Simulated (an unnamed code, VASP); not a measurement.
# Ta6S (C2/c): VASP beside the unnamed code, part 2 of 3

Wanted: the spread between two codes on one cell, functional and k mesh. Of the first pair: The structure shown is the start of the unnamed-code relaxation below; VASP solves that cell, so the two are compared at the walk's first step.

VASP 6.6.1 and the unnamed code.

So far: The structure; the unnamed code: relaxation, PBE.

### Step 3. VASP: single point, PBE, start cell, pair 1

Level of this step: PBE; plane waves and PAW (Ta_pv, S) (VASP).

The same cell, functional, mesh and smearing now go to VASP, with its own data sets.

Lines of VASP's logs that name or quote its potential files are left out.

Input file INCAR:

```
SYSTEM = Ta6S
PREC = Accurate
ENCUT = 400
EDIFF = 1E-06
NELM = 120
ISMEAR = -1
SIGMA = 0.05
LREAL = .FALSE.
ALGO = Normal
GGA = PE
NBANDS = 168
LASPH = .TRUE.
LORBIT = 11
LWAVE = .FALSE.
LCHARG = .FALSE.
ISIF = 2
GGA_COMPAT = .FALSE.
KPAR = 4
```

Input file POSCAR:

```
Ta6S
1.0
    7.1067720000     -2.6408870000      0.0000000000
    7.1067720000      2.6408870000      0.0000000000
   -6.9827280000      0.0000000000     13.0946350000
Ta S
24 4
Direct
    0.6799496592      0.9984612235      0.9540231935
    0.0015387952      0.3200503595      0.5459768447
    0.3200503408      0.0015388140      0.0459768447
    0.9984612047      0.6799496779      0.4540231935
    0.2744345087      0.5992636473      0.9055766732
    0.4007363714      0.7255655100      0.5944233650
    0.7255654913      0.4007363901      0.0944233650
    0.5992636286      0.2744345274      0.4055766732
    0.8892883622      0.1836171425      0.6742885159
    0.8163828762      0.1107116565      0.8257115223
    0.1107116378      0.8163828949      0.3257115223
    0.1836171238      0.8892883809      0.1742885159
    0.0638669784      0.3583142794      0.8967734305
    0.6416857393      0.9361330403      0.6032266077
    0.9361330216      0.6416857580      0.1032266077
    0.3583142607      0.0638669971      0.3967734305
    0.4257652205      0.7865356925      0.8173408995
    0.2134643262      0.5742347982      0.6826591387
    0.5742347795      0.2134643449      0.1826591387
    0.7865356738      0.4257652392      0.3173408995
    0.6547779629      0.8408953733      0.2518063696
    0.1591046454      0.3452220558      0.2481936686
    0.3452220370      0.1591046642      0.7481936686
    0.8408953545      0.6547779817      0.7518063696
    0.3049028243      0.4775728588      0.0435557960
    0.5224271599      0.6950971944      0.4564442422
    0.6950971757      0.5224271786      0.9564442422
    0.4775728401      0.3049028430      0.5435557960
```

Input file KPOINTS:

```
Automatic mesh
0
Gamma
8 8 3
0 0 0
```

PAW data sets: Ta_pv and S (PBE family, release 64).

Launch:

```sh
$ mpirun -np 4 vasp_std
```

Numbers of over 12 decimals in the logs are rounded to 6 here.

Output:

```text
[banner, memory and clock lines left out]
running    4 mpi-ranks, on    1 nodes
 distrk:  each k-point on    1 cores,    4 groups
 distr:  one band on    1 cores,    1 groups

 POSCAR found type information on POSCAR TaS
 POSCAR found :  2 types and      28 ions
|                                                                             |
|               ----> ADVICE to this user running VASP <----                  |
|                                                                             |
|     You have a (more or less) 'large supercell' and for larger cells it     |
|     might be more efficient to use real-space projection operators.         |
|     Therefore, try LREAL= Auto in the INCAR file.                           |
|     Mind: For very accurate calculation, you might also keep the            |
|     reciprocal projection scheme (i.e. LREAL=.FALSE.).                      |
|                                                                             |

 LDA part: xc-table for (Slater+PW92), standard interpolation
 POSCAR, INCAR and KPOINTS ok, starting setup
 FFT: planning ... GRIDC
 FFT: planning ... GRID_SOFT
 FFT: planning ... GRID
 WAVECAR not read
 entering main loop
       N       E                     dE             d eps       ncg     rms          rms(c)
DAV:   1     0.285419956685E+04    0.28542E+04   -0.13606E+05 19512   0.147E+03
DAV:   2    -0.120080880824E+03   -0.29743E+04   -0.28895E+04 20432   0.480E+02
DAV:   3    -0.316111730075E+03   -0.19603E+03   -0.18714E+03 24360   0.104E+02
DAV:   4    -0.324060599736E+03   -0.79489E+01   -0.77013E+01 22864   0.179E+01
DAV:   5    -0.324354951254E+03   -0.29435E+00   -0.29143E+00 24280   0.303E+00    0.716E+01
DAV:   6    -0.312748257424E+03    0.11607E+02   -0.63335E+01 23976   0.264E+01    0.369E+01
DAV:   7    -0.314952229546E+03   -0.22040E+01   -0.78504E+01 23720   0.221E+01    0.152E+01
DAV:   8    -0.307426171024E+03    0.75261E+01   -0.41715E+01 23904   0.148E+01    0.261E+00
DAV:   9    -0.307666879395E+03   -0.24071E+00   -0.35357E+00 23240   0.492E+00    0.232E+00
DAV:  10    -0.307625246321E+03    0.41633E-01   -0.23121E-01 23016   0.167E+00    0.125E+00
DAV:  11    -0.307619892482E+03    0.53538E-02   -0.70754E-02 24152   0.823E-01    0.381E-01
DAV:  12    -0.307618388404E+03    0.15041E-02   -0.20877E-02 23848   0.610E-01    0.166E-01
DAV:  13    -0.307617931614E+03    0.45679E-03   -0.30630E-03 23712   0.250E-01    0.103E-01
DAV:  14    -0.307617972277E+03   -0.40663E-04   -0.52850E-04 22744   0.773E-02    0.488E-02
DAV:  15    -0.307617962400E+03    0.98777E-05   -0.14164E-04 24104   0.542E-02    0.195E-02
DAV:  16    -0.307617961687E+03    0.71235E-06   -0.31406E-05 22232   0.212E-02    0.108E-02
DAV:  17    -0.307617960216E+03    0.14718E-05   -0.59986E-06 18432   0.106E-02    0.469E-03
DAV:  18    -0.307617959332E+03    0.88383E-06   -0.12246E-06 12416   0.471E-03
   1 F= -.30761796E+03 E0= -.30754700E+03  d E =-.141919E+00
```

Parts of OUTCAR (step 3):

```text
ion  position               nearest neighbor table
   1  0.680  0.998  0.954-  25 2.54  17 2.96  24 2.97  23 3.00   7 3.02  13 3.04  15 3.09  13 3.15
                            10 3.15   5 3.20  19 3.22   5 3.23   3 3.53  12 3.54
   2  0.002  0.320  0.546-  26 2.54  18 2.96  23 2.97  24 3.00   8 3.02  14 3.04  16 3.09  14 3.15
                             9 3.15   6 3.20  20 3.22   6 3.23   4 3.53  11 3.54
   3  0.320  0.002  0.046-  27 2.54  19 2.96  22 2.97  21 3.00   5 3.02  15 3.04  13 3.09  15 3.15
                            12 3.15   7 3.20  17 3.22   7 3.23   1 3.53  10 3.54
   4  0.998  0.680  0.454-  28 2.54  20 2.96  21 2.97  22 3.00   6 3.02  16 3.04  14 3.09  16 3.15
                            11 3.15   8 3.20  18 3.22   8 3.23   2 3.53   9 3.54
   5  0.274  0.599  0.906-  25 2.45  27 2.56  24 2.89  23 2.90  10 2.92   3 3.02   7 3.05  10 3.06
                            18 3.07  13 3.15   1 3.20   1 3.23  17 3.24
   6  0.401  0.726  0.594-  26 2.45  28 2.56  23 2.89  24 2.90   9 2.92   4 3.02   8 3.05   9 3.06
                            17 3.07  14 3.15   2 3.20   2 3.23  18 3.24
   7  0.726  0.401  0.094-  27 2.45  25 2.56  22 2.89  21 2.90  12 2.92   1 3.02   5 3.05  12 3.06
                            20 3.07  15 3.15   3 3.20   3 3.23  19 3.24
   8  0.599  0.274  0.406-  28 2.45  26 2.56  21 2.89  22 2.90  11 2.92   2 3.02   6 3.05  11 3.06
                            19 3.07  16 3.15   4 3.20   4 3.23  20 3.24
   9  0.889  0.184  0.674-  28 2.50  10 2.88   6 2.92  24 3.00  23 3.01  13 3.06   6 3.06  17 3.10
                             2 3.15  14 3.16  18 3.23  17 3.38  18 3.51   4 3.54
  10  0.816  0.111  0.826-  27 2.50   9 2.88   5 2.92  23 3.00  24 3.01  14 3.06   5 3.06  18 3.10
                             1 3.15  13 3.16  17 3.23  18 3.38  17 3.51   3 3.54
  11  0.111  0.816  0.326-  26 2.50  12 2.88   8 2.92  22 3.00  21 3.01  15 3.06   8 3.06  19 3.10
                             4 3.15  16 3.16  20 3.23  19 3.38  20 3.51   2 3.54
  12  0.184  0.889  0.174-  25 2.50  11 2.88   7 2.92  21 3.00  22 3.01  16 3.06   7 3.06  20 3.10
                             3 3.15  15 3.16  19 3.23  20 3.38  19 3.51   1 3.54
  13  0.064  0.358  0.897-  27 2.47  25 2.48  24 2.80  23 2.83  17 2.84  15 2.93   1 3.04   9 3.06
                             3 3.09  17 3.14   1 3.15   5 3.15  10 3.16
  14  0.642  0.936  0.603-  28 2.47  26 2.48  23 2.80  24 2.83  18 2.84  16 2.93   2 3.04  10 3.06
                             4 3.09  18 3.14   2 3.15   6 3.15   9 3.16
  15  0.936  0.642  0.103-  25 2.47  27 2.48  22 2.80  21 2.83  19 2.84  13 2.93   3 3.04  11 3.06
                             1 3.09  19 3.14   3 3.15   7 3.15  12 3.16
  16  0.358  0.064  0.397-  26 2.47  28 2.48  21 2.80  22 2.83  20 2.84  14 2.93   4 3.04  12 3.06
                             2 3.09  20 3.14   4 3.15   8 3.15  11 3.16
  17  0.426  0.787  0.817-  27 2.48  18 2.72  13 2.84   1 2.96  23 2.97  24 2.99   6 3.07   9 3.10
                            13 3.14   3 3.22  10 3.23   5 3.24   9 3.38  10 3.51
  18  0.213  0.574  0.683-  28 2.48  17 2.72  14 2.84   2 2.96  24 2.97  23 2.99   5 3.07  10 3.10
                            14 3.14   4 3.22   9 3.23   6 3.24  10 3.38   9 3.51
  19  0.574  0.213  0.183-  25 2.48  20 2.72  15 2.84   3 2.96  21 2.97  22 2.99   8 3.07  11 3.10
                            15 3.14   1 3.22  12 3.23   7 3.24  11 3.38  12 3.51
  20  0.787  0.426  0.317-  26 2.48  19 2.72  16 2.84   4 2.96  22 2.97  21 2.99   7 3.07  12 3.10
                            16 3.14   2 3.22  11 3.23   8 3.24  12 3.38  11 3.51
  21  0.655  0.841  0.252-  22 2.64  22 2.64  16 2.80  15 2.83   8 2.89   7 2.90  19 2.97   4 2.97
                            20 2.99  12 3.00   3 3.00  11 3.01
  22  0.159  0.345  0.248-  21 2.64  21 2.64  15 2.80  16 2.83   7 2.89   8 2.90  20 2.97   3 2.97
                            19 2.99  11 3.00   4 3.00  12 3.01
  23  0.345  0.159  0.748-  24 2.64  24 2.64  14 2.80  13 2.83   6 2.89   5 2.90  17 2.97   2 2.97
                            18 2.99  10 3.00   1 3.00   9 3.01
  24  0.841  0.655  0.752-  23 2.64  23 2.64  13 2.80  14 2.83   5 2.89   6 2.90  18 2.97   1 2.97
                            17 2.99   9 3.00   2 3.00  10 3.01
  25  0.305  0.478  0.044-   5 2.45  15 2.47  13 2.48  19 2.48  12 2.50   1 2.54   7 2.56
  26  0.522  0.695  0.456-   6 2.45  16 2.47  14 2.48  20 2.48  11 2.50   2 2.54   8 2.56
  27  0.695  0.522  0.956-   7 2.45  13 2.47  15 2.48  17 2.48  10 2.50   3 2.54   5 2.56
  28  0.478  0.305  0.544-   8 2.45  14 2.47  16 2.48  18 2.48   9 2.50   4 2.54   6 2.56

  LATTYP: Found a base centered monoclinic cell.
 ALAT       =    14.2135440000
 B/A-ratio  =     0.3716014810
 C/A-ratio  =     1.0440801663
 COS(beta)  =    -0.4705317148

 Subroutine GETGRP returns: Found  4 space group operations
 (whereof  2 operations were pure point group operations)

The static configuration has the point symmetry S_2 .
 The point group associated with its full space group is C_2h.

[...]
0.12500000  0.00000000  0.33333333       0.021
   0.25000000  0.00000000  0.33333333       0.021
   0.37500000  0.00000000  0.33333333       0.021
   0.50000000  0.00000000  0.33333333       0.021
  -0.37500000 -0.00000000  0.33333333       0.021
  -0.25000000 -0.00000000  0.33333333       0.021
  -0.12500000 -0.00000000  0.33333333       0.021
   0.12500000  0.12500000  0.33333333       0.010
   0.25000000  0.12500000  0.33333333       0.021
   0.37500000  0.12500000  0.33333333       0.021
   0.50000000  0.12500000  0.33333333       0.021
  -0.37500000  0.12500000  0.33333333       0.021
  -0.25000000  0.12500000  0.33333333       0.021
  -0.12500000  0.12500000  0.33333333       0.021
   0.25000000  0.25000000  0.33333333       0.010
   0.37500000  0.25000000  0.33333333       0.021
   0.50000000  0.25000000  0.33333333       0.021
  -0.37500000  0.25000000  0.33333333       0.021
  -0.25000000  0.25000000  0.33333333       0.021
  -0.12500000  0.25000000  0.33333333       0.021
   0.37500000  0.37500000  0.33333333       0.010
   0.50000000  0.37500000  0.33333333       0.021
  -0.37500000  0.37500000  0.33333333       0.021
  -0.25000000  0.37500000  0.33333333       0.021
  -0.12500000  0.37500000  0.33333333       0.021
   0.50000000  0.50000000  0.33333333       0.010
  -0.37500000  0.50000000  0.33333333       0.021
  -0.25000000  0.50000000  0.33333333       0.021
  -0.12500000  0.50000000  0.33333333       0.021
  -0.37500000 -0.37500000  0.33333333       0.010
  -0.25000000 -0.37500000  0.33333333       0.021
  -0.12500000 -0.37500000  0.33333333       0.021
  -0.25000000 -0.25000000  0.33333333       0.010
  -0.12500000 -0.25000000  0.33333333       0.021
  -0.12500000 -0.12500000  0.33333333       0.010

 average (electrostatic) potential at core
       1 -36.5255       2 -36.5255       3 -36.5255       4 -36.5255       5 -36.3423
       6 -36.3423       7 -36.3423       8 -36.3423       9 -36.3860      10 -36.3860
      11 -36.3860      12 -36.3860      13 -35.9677      14 -35.9677      15 -35.9677
      16 -35.9677      17 -36.2038      18 -36.2038      19 -36.2038      20 -36.2038
      21 -35.5470      22 -35.5470      23 -35.5470      24 -35.5470      25 -87.3120
      26 -87.3120      27 -87.3120      28 -87.3120

 E-fermi :   6.3623

 k-point     1 :       0.0000    0.0000    0.0000
  band No.  band energies     occupation
    ...
    140       5.8110      1.99997
    141       5.8150      1.99996
    142       6.0081      1.99833
    143       6.0824      1.99262
    144       6.3158      1.43431
    145       6.4257      0.43954
    146       6.5110      0.09733
    147       6.7828      0.00045
    148       6.7952      0.00035
    149       7.0330      0.00000
    ...

 k-point     2 :       0.1250    0.0000    0.0000
  band No.  band energies     occupation
    ...
    140       5.8993      1.99981
    141       5.9257      1.99968
    142       6.0776      1.99329
    143       6.1792      1.94996
    144       6.2178      1.89483
    145       6.4281      0.42295
    146       6.4483      0.30371
    147       6.6932      0.00267
    148       6.7094      0.00193
    149       6.8585      0.00010
    ...

 k-point     3 :       0.2500    0.0000    0.0000
  band No.  band energies     occupation
    ...
    141       6.0952      1.99047
    142       6.1296      1.98112
    143       6.1932      1.93435
    144       6.2057      1.91640
    145       6.3474      1.14852
    146       6.4470      0.31075
    147       6.5741      0.02853
    148       6.6588      0.00530
    149       6.8636      0.00009
    150       7.0633      0.00000
    ...

  Total        5.8286489      6.8625896      6.1974294      0.0000000      0.0000000     -0.3855102
  in kB       18.9990938     22.3693319     20.2011724      0.0000000      0.0000000     -1.2566111
  external PRESSURE =      20.5231994 kB  Pullay stress =       0.0000000 kB

  energy-cutoff  :      400.00
  volume of cell :      491.52
      direct lattice vectors                 reciprocal lattice vectors
     7.106772000 -2.640887000  0.000000000     0.070355430 -0.189330327  0.037517108
     7.106772000  2.640887000  0.000000000     0.070355430  0.189330327  0.037517108
    -6.982728000  0.000000000 13.094635000     0.000000000  0.000000000  0.076367153

 POSITION                                       TOTAL-FORCE (eV/Angst)
 -----------------------------------------------------------------------------------
      5.26640      0.84115     12.49259        -0.005823     -0.050246      0.065076
     -1.52695      0.84115      7.14937         0.005823     -0.050246     -0.065076
      1.96442     -0.84115      0.60205         0.005823      0.050246     -0.065076
      8.75776     -0.84115      5.94527        -0.005823      0.050246      0.065076
     -0.11422      0.85784     11.85820         0.031521      0.071009      0.022790
      3.85367      0.85784      7.78376        -0.031521      0.071009     -0.022790
      7.34504     -0.85784      1.23644        -0.031521     -0.071009     -0.022790
      3.37714     -0.85784      5.31088         0.031521     -0.071009      0.022790
      2.91652     -1.86360      8.82956        -0.076098     -0.040270     -0.024875
      0.82293     -1.86360     10.81239         0.076098     -0.040270      0.024875
      4.31429      1.86360      4.26507         0.076098      0.040270      0.024875
      6.40789      1.86360      2.28224        -0.076098      0.040270     -0.024875
     -3.26158      0.77760     11.74292        -0.066057      0.015848      0.055466
      7.00103      0.77760      7.89903         0.066057      0.015848     -0.055466
     10.49240     -0.77760      1.35171         0.066057     -0.015848     -0.055466
      0.22978     -0.77760      5.19560        -0.066057     -0.015848      0.055466
      2.90828      0.95275     10.70278        -0.073797     -0.011406      0.000709
      0.83117      0.95275      8.93917         0.073797     -0.011406     -0.000709
      4.32254     -0.95275      2.39185         0.073797      0.011406     -0.000709
      6.39964     -0.95275      4.15546        -0.073797      0.011406      0.000709
      8.87111      0.49152      3.29731        -0.010415     -0.017713     -0.000943
      1.85107      0.49152      3.25001         0.010415     -0.017713      0.000943
     -1.64030     -0.49151      9.79732         0.010415      0.017713      0.000943
      5.37975     -0.49151      9.84463        -0.010415      0.017713     -0.000943
      5.25674      0.45600      0.57035        -0.021368     -0.003926      0.000225
      5.46544      0.45600      5.97697         0.021368     -0.003926     -0.000225
      1.97408     -0.45600     12.52429         0.021368      0.003926     -0.000225
      1.76537     -0.45600      7.11766        -0.021368      0.003926      0.000225
 -----------------------------------------------------------------------------------
    total drift:                               -0.000261     -0.000147     -0.000953

  FREE ENERGIE OF THE ION-ELECTRON SYSTEM (eV)
  ---------------------------------------------------
  free  energy   TOTEN  =      -307.6179593317 eV

  energy  without entropy=     -307.4760403115  energy(sigma->0) =     -307.54699982

 total charge
# of ion       s       p       d       tot
------------------------------------------
    1        0.330   6.150   2.257   8.737
    2        0.330   6.150   2.257   8.737
    3        0.330   6.150   2.257   8.737
    4        0.330   6.150   2.257   8.737
    5        0.342   6.176   2.352   8.870
    6        0.342   6.176   2.352   8.870
    7        0.342   6.176   2.352   8.870
    8        0.342   6.176   2.352   8.870
    9        0.337   6.170   2.247   8.755
   10        0.337   6.170   2.247   8.755
   11        0.337   6.170   2.247   8.755
   12        0.337   6.170   2.247   8.755
   13        0.356   6.200   2.423   8.979
   14        0.356   6.200   2.423   8.979
   15        0.356   6.200   2.423   8.979
   16        0.356   6.200   2.423   8.979
   17        0.352   6.183   2.308   8.843
   18        0.352   6.183   2.308   8.843
   19        0.352   6.183   2.308   8.843
   20        0.352   6.183   2.308   8.843
   21        0.407   6.232   2.429   9.068
   22        0.407   6.232   2.429   9.068
   23        0.407   6.232   2.429   9.068
   24        0.407   6.232   2.429   9.068
   25        1.308   2.430   0.000   3.737
   26        1.308   2.430   0.000   3.737
   27        1.308   2.430   0.000   3.737
   28        1.308   2.430   0.000   3.737
--------------------------------------------------
tot         13.729 158.166  56.067 227.962

[... 3 further parts left out ...]
```

The run ends at a pressure of 2.05 GPa, with forces up to 0.090 eV/Å.

### Step 4. Comparison

Known differences besides the potentials themselves: the data sets hold 336 valence electrons in the unnamed code (on its default PAW (the set named soft_2) files) and 288 in VASP; the cutoff is 420 eV in the unnamed code and 400 eV in VASP. Total energies have different zeros and are not compared.

Forces on 10 of the 28 atoms, those with the largest forces and the largest differences (eV/Å; atoms numbered as in POSCAR):

| atom | unnamed code x, y, z | VASP x, y, z |
| --- | --- | --- |
| Ta6 | -0.030, 0.059, -0.038 | -0.032, 0.071, -0.023 |
| Ta7 | -0.030, -0.059, -0.038 | -0.032, -0.071, -0.023 |
| Ta8 | 0.030, -0.059, 0.038 | 0.032, -0.071, 0.023 |
| Ta9 | -0.082, -0.030, -0.038 | -0.076, -0.040, -0.025 |
| Ta10 | 0.082, -0.030, 0.038 | 0.076, -0.040, 0.025 |
| Ta11 | 0.082, 0.030, 0.038 | 0.076, 0.040, 0.025 |
| Ta13 | -0.067, 0.028, 0.070 | -0.066, 0.016, 0.055 |
| Ta14 | 0.067, 0.028, -0.070 | 0.066, 0.016, -0.055 |
| Ta15 | 0.067, -0.028, -0.070 | 0.066, -0.016, -0.055 |
| Ta16 | -0.067, -0.028, 0.070 | -0.066, -0.016, 0.055 |

The forces differ by 8.4 meV/Å r.m.s., which is 20.4 % of the r.m.s. force of 0.041 eV/Å (both taken over all components).

### Step 5. The unnamed code: relaxation, PBE

This run makes the geometry at which the two programs are then compared. The cell compared in this pair holds 496.12 Å³, against 491.52 Å³ for the pair before.

The structure compared here is the end of the unnamed-code relaxation.

This is the run of step 2 again, met here at its other cell.

(Continued in part 3 of 3.)

[Lines on the potential files, build, host, timing and source positions are cut from VASP's logs without a mark.]

[Logs are printed without paths, hosts, clocks, repeated set-up lines and the standing remarks that a program may print on its own settings, such as how far it seeks lower states.]

[Hosts, paths, dates, database ids (printed as entryN), source tags and the programs' standing remarks are cut or masked in the printed files.]

[VASP runs that did not converge can be left out without a line of their own.]
